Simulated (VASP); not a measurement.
# SrIrO3 (Pm-3m) in VASP: further runs

SrIrO3 is run at these levels: PBEsol; tasks: single point.

Everything below comes from runs of VASP 6.6.1. Logs are shortened: lines on timing, memory, paths and dates and some standing lists are left out, and cuts for length are marked.

**1. The cell of the first run**

The structure is cubic, space group Pm-3m (No. 221). The conventional cell has a = 3.944 Å, b = 3.944 Å, c = 3.944 Å, α = 90.00°, β = 90.00°, γ = 90.00°. Within 3.7 Å of Sr (site symmetry m-3m) lie 12 O at 2.79 Å and 8 Ir at 3.42 Å. Within 2.6 Å of Ir (site symmetry m-3m) lie 6 O at 1.97 Å. O (site symmetry 4/mmm) has 2 Ir at 1.97 Å within 2.6 Å.

**2. Single point, PBEsol**

Contents of INCAR:

```
SYSTEM = SrIrO3
PREC = Accurate
ENCUT = 600
EDIFF = 1E-6
ISMEAR = 0
SIGMA = 0.05
LREAL = .FALSE.
LASPH = .TRUE.
NELM = 120
ALGO = Normal
ISIF = 2
LWAVE = .FALSE.
LCHARG = .TRUE.
GGA = PS
LELF = .TRUE.
LVHAR = .TRUE.
NBANDS = 30
GGA_COMPAT = .FALSE.
```

Contents of KPOINTS:

```
Automatic mesh
0
G
  6 6 6
  0 0 0
```

Contents of POSCAR:

```
SrIrO3
1.0
    3.9440137005      0.0000000000      0.0000000000
    0.0000000000      3.9440137005      0.0000000000
    0.0000000000      0.0000000000      3.9440137005
Sr Ir O
1 1 3
Direct
    0.0000000000      0.0000000000      0.0000000000
    0.5000000000      0.5000000000      0.5000000000
    0.5000000000      0.5000000000      0.0000000000
    0.5000000000      0.0000000000      0.5000000000
    0.0000000000      0.5000000000      0.5000000000
```

Potentials or basis: VASP PAW PBE potentials, release 64 (Sr_sv, Ir_sv_GW, O).

On the command line:

```
$ cat potpaw_PBE.64/Sr_sv/POTCAR potpaw_PBE.64/Ir_sv_GW/POTCAR potpaw_PBE.64/O/POTCAR > POTCAR
$ mpirun -np 1 vasp_std > vasp.out
```

OUTCAR:

```text
SYSTEM = SrIrO3
   PREC = Accurate
   ENCUT = 600
   EDIFF = 1E-6
   ISMEAR = 0
   LREAL = .FALSE.
   LASPH = .TRUE.
   NELM = 120
   ISIF = 2
   GGA = PS

 ion  position               nearest neighbor table
   1  0.000  0.000  0.000-   3 2.79   4 2.79   5 2.79   4 2.79   5 2.79   3 2.79   5 2.79   5 2.79
                             3 2.79   4 2.79   4 2.79   3 2.79   2 3.42   2 3.42   2 3.42   2 3.42
   2  0.500  0.500  0.500-   3 1.97   4 1.97   5 1.97   3 1.97   4 1.97   5 1.97   1 3.42   1 3.42
                             1 3.42   1 3.42   1 3.42   1 3.42   1 3.42   1 3.42
   3  0.500  0.500  0.000-   2 1.97   2 1.97   1 2.79   1 2.79   1 2.79   1 2.79
   4  0.500  0.000  0.500-   2 1.97   2 1.97   1 2.79   1 2.79   1 2.79   1 2.79
   5  0.000  0.500  0.500-   2 1.97   2 1.97   1 2.79   1 2.79   1 2.79   1 2.79

  LATTYP: Found a simple cubic cell.
 ALAT       =     3.9440137005

  Lattice vectors:

 A1 = (   3.9440137005,   0.0000000000,   0.0000000000)
 A2 = (   0.0000000000,   3.9440137005,   0.0000000000)
 A3 = (   0.0000000000,   0.0000000000,   3.9440137005)

Analysis of symmetry for initial positions (statically):
=====================================================================
 Subroutine PRICEL returns:
 Original cell was already a primitive cell.

 Routine SETGRP: Setting up the symmetry group for a
 simple cubic supercell.

 Subroutine GETGRP returns: Found 48 space group operations
 (whereof 48 operations were pure point group operations)
 out of a pool of 48 trial point group operations.

The static configuration has the point symmetry O_h .

Analysis of symmetry for dynamics (positions and initial velocities):
=====================================================================
 Subroutine PRICEL returns:
 Original cell was already a primitive cell.

 Routine SETGRP: Setting up the symmetry group for a
 simple cubic supercell.

 Subroutine GETGRP returns: Found 48 space group operations
 (whereof 48 operations were pure point group operations)
 out of a pool of 48 trial point group operations.

The dynamic configuration has the point symmetry O_h .

 Subroutine INISYM returns: Found 48 space group operations
 (whereof 48 operations are pure point group operations),
 and found     1 'primitive' translations

----------------------------------------------------------------------------------------

                                     Primitive cell

  volume of cell :      61.3501

  direct lattice vectors                    reciprocal lattice vectors
     3.944013701  0.000000000  0.000000000     0.253548815  0.000000000  0.000000000
     0.000000000  3.944013701  0.000000000     0.000000000  0.253548815  0.000000000
     0.000000000  0.000000000  3.944013701     0.000000000  0.000000000  0.253548815

  length of vectors
     3.944013701  3.944013701  3.944013701     0.253548815  0.253548815  0.253548815

  position of ions in fractional coordinates (direct lattice)
     0.000000000  0.000000000  0.000000000
     0.500000000  0.500000000  0.500000000
     0.500000000  0.500000000  0.000000000
     0.500000000  0.000000000  0.500000000
     0.000000000  0.500000000  0.500000000

  ion indices of the primitive-cell ions
   primitive index   ion index
                 1           1
                 2           2
                 3           3
                 4           4
                 5           5

----------------------------------------------------------------------------------------

 KPOINTS: Automatic mesh

Automatic generation of k-mesh.
 Grid dimensions read from file:
 generate k-points for:    6    6    6

 Generating k-lattice:

  Cartesian coordinates                     Fractional coordinates (reciprocal lattice)
     0.042258136  0.000000000  0.000000000     0.166666667  0.000000000  0.000000000
     0.000000000  0.042258136  0.000000000     0.000000000  0.166666667  0.000000000
     0.000000000  0.000000000  0.042258136     0.000000000  0.000000000  0.166666667

  Length of vectors
     0.042258136  0.042258136  0.042258136

  Shift w.r.t. Gamma in fractional coordinates (k-lattice)
     0.000000000  0.000000000  0.000000000

 Subroutine IBZKPT returns following result:
 ===========================================

 Found     20 irreducible k-points:

 Following reciprocal coordinates:
            Coordinates               Weight
  0.000000  0.000000  0.000000      1.000000
  0.166667  0.000000  0.000000      6.000000
  0.333333  0.000000  0.000000      6.000000
  0.500000  0.000000  0.000000      3.000000
  0.166667  0.166667  0.000000     12.000000
  0.333333  0.166667  0.000000     24.000000
[... 12 lines left out ...]
  0.500000  0.500000  0.333333      6.000000
  0.500000  0.500000  0.500000      1.000000
   k-points           NKPTS =     20   k-points in BZ     NKDIM =     20   number of bands    NBANDS=     30
   number of dos      NEDOS =    301   number of ions     NIONS =      5
   total plane-waves  NPLWV =  32768
   dimension x,y,z NGX =    32 NGY =   32 NGZ =   32
   dimension x,y,z NGXF=    64 NGYF=   64 NGZF=   64
   ions per type =               1   1   3
   NGX,Y,Z   is equivalent  to a cutoff of  13.49, 13.49, 13.49 a.u.
   NGXF,Y,Z  is equivalent  to a cutoff of  26.98, 26.98, 26.98 a.u.
 SYSTEM =  SrIrO3
   PREC   = accura    normal or accurate (medium, high low for compatibility)
   ISTART =      0    job   : 0-new  1-cont  2-samecut
   ICHARG =      2    charge: 1-file 2-atom 10-const
   ISPIN  =      1    spin polarized calculation?
   LNONCOLLINEAR =      F non collinear calculations
   LSORBIT =      F    spin-orbit coupling
   LASPH  =      T    aspherical Exc in radial PAW
   ENCUT  =  600.0 eV  44.10 Ry    6.64 a.u.   7.88  7.88  7.88*2*pi/ulx,y,z
   NELM   =    120;   NELMIN=  2; NELMDL= -5     # of ELM steps
   EDIFF  = 0.1E-05   stopping-criterion for ELM
   LREAL  =      F    real-space projection
   EDIFFG = 0.1E-04   stopping-criterion for IOM
   NSW    =      0    number of steps for IOM
   IBRION =     -1    ionic relax: 0-MD 1-quasi-New 2-CG
   NFREE  =      0    steps in history (QN), initial steepest desc. (CG)
   ISIF   =      2    stress and relaxation
   ISYM   =      2    0-nonsym 1-usesym 2-fastsym
   POTIM  = 0.5000    time-step for ionic-motion
   TEBEG  =    0.0;   TEEND  =   0.0 temperature during run
   PSTRESS=    0.0 pullay stress
   NELECT =      45.0000    total number of electrons
   NUPDOWN=      -1.0000    fix difference up-down
   EMIN   =  10.00;   EMAX   =-10.00  energy-range for DOS
   EFERMI =   0.00;   METHOD = LEGACY
   ISMEAR =     0;   SIGMA  =   0.05  broadening in eV -4-tet -1-fermi 0-gaus
   EFERMI_NEDOS =   21; number of points for ismear=-14 and -15
   IALGO  =     38    algorithm
   IMIX   =      4    mixing-type and parameters
     AMIX     =   0.40;   BMIX     =  1.00
     AMIX_MAG =   1.60;   BMIX_MAG =  1.00
  volume/ion in A,a.u.               =      12.27        82.80
  Fermi-wavevector in a.u.,A,eV,Ry     =   1.476411  2.790012 29.657833  2.179789
  Thomas-Fermi vector in A             =   2.590941
   LORBIT       =      0    0 simple, 1 ext, 2 COOP (PROOUT), +10 PAW based schemes
   GGA     = PS    functional components
   LHFCALC =     F    Hartree Fock is set to
   AEXX    =    0.0000 exact exchange contribution
   IVDW    =     0    specifies the selected vdW correction
   LEPSILON=     F    determine dielectric tensor
   LRPA    =     F    only Hartree local field effects (RPA)
 non-spin polarized calculation
 Gauss-broadening in eV      SIGMA  =   0.05
  energy-cutoff  :      600.00
  volume of cell :       61.35
 maximum number of plane-waves:      2103
 NGX is ok and might be reduce to    32
   NGX = 15   NGY = 15   NGZ = 15

 number of electron      44.9999978 magnetization

 Free energy of the ion-electron system (eV)
  ---------------------------------------------------
  ext. energy  EPLUGINS =         0.00000000
  ---------------------------------------------------
  free energy    TOTEN  =       -35.71954553 eV

  energy without entropy =      -35.71041158  energy(sigma->0) =      -35.71497855

 E-fermi :   6.1273     XC(G=0): -11.8563

 val. band max:        6.1234661211   @ k =   0.3333   0.3333   0.3333
 cond. band min:       6.1352600368   @ k =   0.5000   0.5000   0.1667
 fundamental gap:      0.0117939157
 Fermi energy:         6.1273332063

 k-point     1 :       0.0000    0.0000    0.0000
  band No.  band energies     occupation
      1     -87.7096      2.00000
      2     -44.4970      2.00000
      3     -44.4970      2.00000
      4     -44.4970      2.00000
      5     -28.3577      2.00000
      6     -13.8906      2.00000
[... 22 lines left out ...]
     29      12.6177      0.00000
     30      12.6177      0.00000

 k-point     2 :       0.1667    0.0000    0.0000
  band No.  band energies     occupation
      1     -87.7090      2.00000
      2     -44.4992      2.00000
      3     -44.4966      2.00000
      4     -44.4966      2.00000
      5     -28.3522      2.00000
      6     -13.8625      2.00000
[... 22 lines left out ...]
     29      12.5027      0.00000
     30      12.8497      0.00000

 k-point     3 :       0.3333    0.0000    0.0000
  band No.  band energies     occupation
      1     -87.7091      2.00000
      2     -44.5044      2.00000
      3     -44.4963      2.00000
      4     -44.4963      2.00000
      5     -28.3411      2.00000
      6     -13.8906      2.00000
[... 22 lines left out ...]
     29      12.2786      0.00000
     30      13.2729      0.00000

 k-point     4 :       0.5000    0.0000    0.0000
  band No.  band energies     occupation
      1     -87.7090      2.00000
      2     -44.5070      2.00000
      3     -44.4961      2.00000
      4     -44.4961      2.00000
      5     -28.3355      2.00000
      6     -13.9319      2.00000
[... 22 lines left out ...]
     29      13.4516      0.00000
     30      13.4516      0.00000

 k-point     5 :       0.1667    0.1667    0.0000
  band No.  band energies     occupation
      1     -87.7090      2.00000
      2     -44.4991      2.00000
      3     -44.4991      2.00000
      4     -44.4964      2.00000
      5     -28.3469      2.00000
      6     -13.7981      2.00000
[... 22 lines left out ...]
     29      12.6621      0.00000
     30      12.8750      0.00000
[... 394 lines left out ...]
     29      13.2088      0.00000
     30      13.2088      0.00000

 k-point    18 :       0.5000    0.3333    0.3333
  band No.  band energies     occupation
      1     -87.7089      2.00000
      2     -44.5060      2.00000
      3     -44.5034      2.00000
      4     -44.5032      2.00000
      5     -28.3098      2.00000
      6     -12.8372      2.00000
[... 22 lines left out ...]
     29      13.1122      0.00000
     30      13.7595      0.00000

 k-point    19 :       0.5000    0.5000    0.3333
  band No.  band energies     occupation
      1     -87.7089      2.00000
      2     -44.5059      2.00000
      3     -44.5059      2.00000
      4     -44.5032      2.00000
      5     -28.3056      2.00000
      6     -12.5690      2.00000
[... 22 lines left out ...]
     29      13.3601      0.00000
     30      14.0219      0.00000

 k-point    20 :       0.5000    0.5000    0.5000
  band No.  band energies     occupation
      1     -87.7086      2.00000
      2     -44.5055      2.00000
      3     -44.5055      2.00000
      4     -44.5055      2.00000
      5     -28.3014      2.00000
      6     -12.3167      2.00000
[... 22 lines left out ...]
     29      13.9034      0.00000
     30      13.9047      0.00000

------------------------ aborting loop because EDIFF is reached ----------------------------------------

  FORCE on cell =-STRESS in cart. coord.  units (eV):
  Direction    XX          YY          ZZ          XY          YZ          ZX
  --------------------------------------------------------------------------------------
  -------------------------------------------------------------------------------------
  Total       -0.1519884     -0.1519884     -0.1519884     -0.0000000      0.0000000     -0.0000000
  in kB       -3.9692245     -3.9692245     -3.9692245     -0.0000000      0.0000000     -0.0000000
  external PRESSURE =      -3.9692245 kB  Pullay stress =       0.0000000 kB

 VOLUME and BASIS-vectors are now :
 -----------------------------------------------------------------------------
  energy-cutoff  :      600.00
  volume of cell :       61.35
      direct lattice vectors                 reciprocal lattice vectors
     3.944013701  0.000000000  0.000000000     0.253548815  0.000000000  0.000000000
     0.000000000  3.944013701  0.000000000     0.000000000  0.253548815  0.000000000
     0.000000000  0.000000000  3.944013701     0.000000000  0.000000000  0.253548815

 POSITION                                       TOTAL-FORCE (eV/Angst)
 -----------------------------------------------------------------------------------
      0.00000      0.00000      0.00000         0.000000      0.000000      0.000000
      1.97201      1.97201      1.97201         0.000000      0.000000      0.000000
      1.97201      1.97201      0.00000         0.000000      0.000000      0.000000
      1.97201      0.00000      1.97201         0.000000      0.000000      0.000000
      0.00000      1.97201      1.97201         0.000000      0.000000      0.000000
 -----------------------------------------------------------------------------------
    total drift:                                0.000000     -0.000000     -0.000000

  FREE ENERGIE OF THE ION-ELECTRON SYSTEM (eV)
  ---------------------------------------------------
  free  energy   TOTEN  =       -35.7195455277 eV

  energy  without entropy=      -35.7104115800  energy(sigma->0) =      -35.71497855
```

Wall time 37 s (1 thread of Intel Xeon Platinum 8259CL at 2.50GHz (Skylake/Cascade Lake), shared host); peak memory 0.21 GiB.

What came out:

```
Free energy            : -35.7195 eV
Pressure               : -0.4 GPa
Band gap on the k mesh : zero (an odd number of electrons rules out a gap without spin polarisation)
```

Caveat: the PAW data sets were made with another functional, which shifts forces and pressure a little; spin-orbit coupling is left out, which moves the levels of the heavy elements; an odd number of electrons without spin polarisation forces a metal; a magnetic or distorted state may lie lower.

**3. Single point, PBEsol**

This run uses another cell than the first one, of 12.01 Å³/atom.

Contents of INCAR:

```
  PREC = Accurate
  ENCUT = 600
  EDIFF = 1E-6
  ISMEAR = 0
  SIGMA = 0.05
  LREAL = False
  LASPH = True
  NELM = 120
  ALGO = Normal
  ISIF = 2
  LWAVE = False
  LCHARG = False
  GGA = PS
  NBANDS = 30
  GGA_COMPAT = False
```

Contents of KPOINTS:

```
Automatic mesh
0
Gamma
  6 6 6
```

POSCAR: that of step 2 with these lines changed.

```diff
@@ -2,5 +2,5 @@
 1.0
-    3.9440137005      0.0000000000      0.0000000000
-    0.0000000000      3.9440137005      0.0000000000
-    0.0000000000      0.0000000000      3.9440137005
+    3.9164322828      0.0000000000      0.0000000000
+    0.0000000000      3.9164322828      0.0000000000
+    0.0000000000      0.0000000000      3.9164322828
 Sr Ir O
```

Potentials or basis: VASP PAW PBE potentials, release 64 (Sr_sv, Ir_sv_GW, O).

On the command line:

```
$ cat potpaw_PBE.64/Sr_sv/POTCAR potpaw_PBE.64/Ir_sv_GW/POTCAR potpaw_PBE.64/O/POTCAR > POTCAR
$ mpirun -np 1 vasp_std > vasp.out
```

Wall time 37 s (1 thread of Intel Xeon Platinum 8259CL at 2.50GHz (Skylake/Cascade Lake), shared host); peak memory 0.2 GiB.

It converged, with:

| Quantity | Value |
| --- | --- |
| Free energy | -35.7013 eV |
| Pressure | 4.0 GPa |
| Band gap on the k mesh | zero (an odd number of electrons rules out a gap without spin polarisation) |

Levels at points of the mesh, in eV from the Fermi level:
```csv
k point,band 19,band 20,band 21,band 22,band 23,band 24,band 25,band 26,band 27,band 28
"(0.00, 0.00, 0.00)",-3.38,-3.38,-2.94,-2.94,-2.94,-0.20,-0.20,3.38,3.38,3.62
"(0.50, 0.00, 0.00)",-3.42,-3.34,-3.34,-0.18,-0.06,-0.06,2.71,5.28,5.36,6.02
"(0.50, 0.50, 0.00)",-3.80,-2.26,-0.14,-0.14,0.33,1.11,5.82,6.29,6.38,7.62
"(0.50, 0.50, 0.50)",-2.17,-2.17,0.69,0.69,0.69,4.73,4.73,4.73,6.38,6.38
```

Caveat: the cell stands under pressure; the PAW data sets were made with another functional, which shifts forces and pressure a little; spin-orbit coupling is left out, which moves the levels of the heavy elements; an odd number of electrons without spin polarisation forces a metal; a magnetic or distorted state may lie lower.
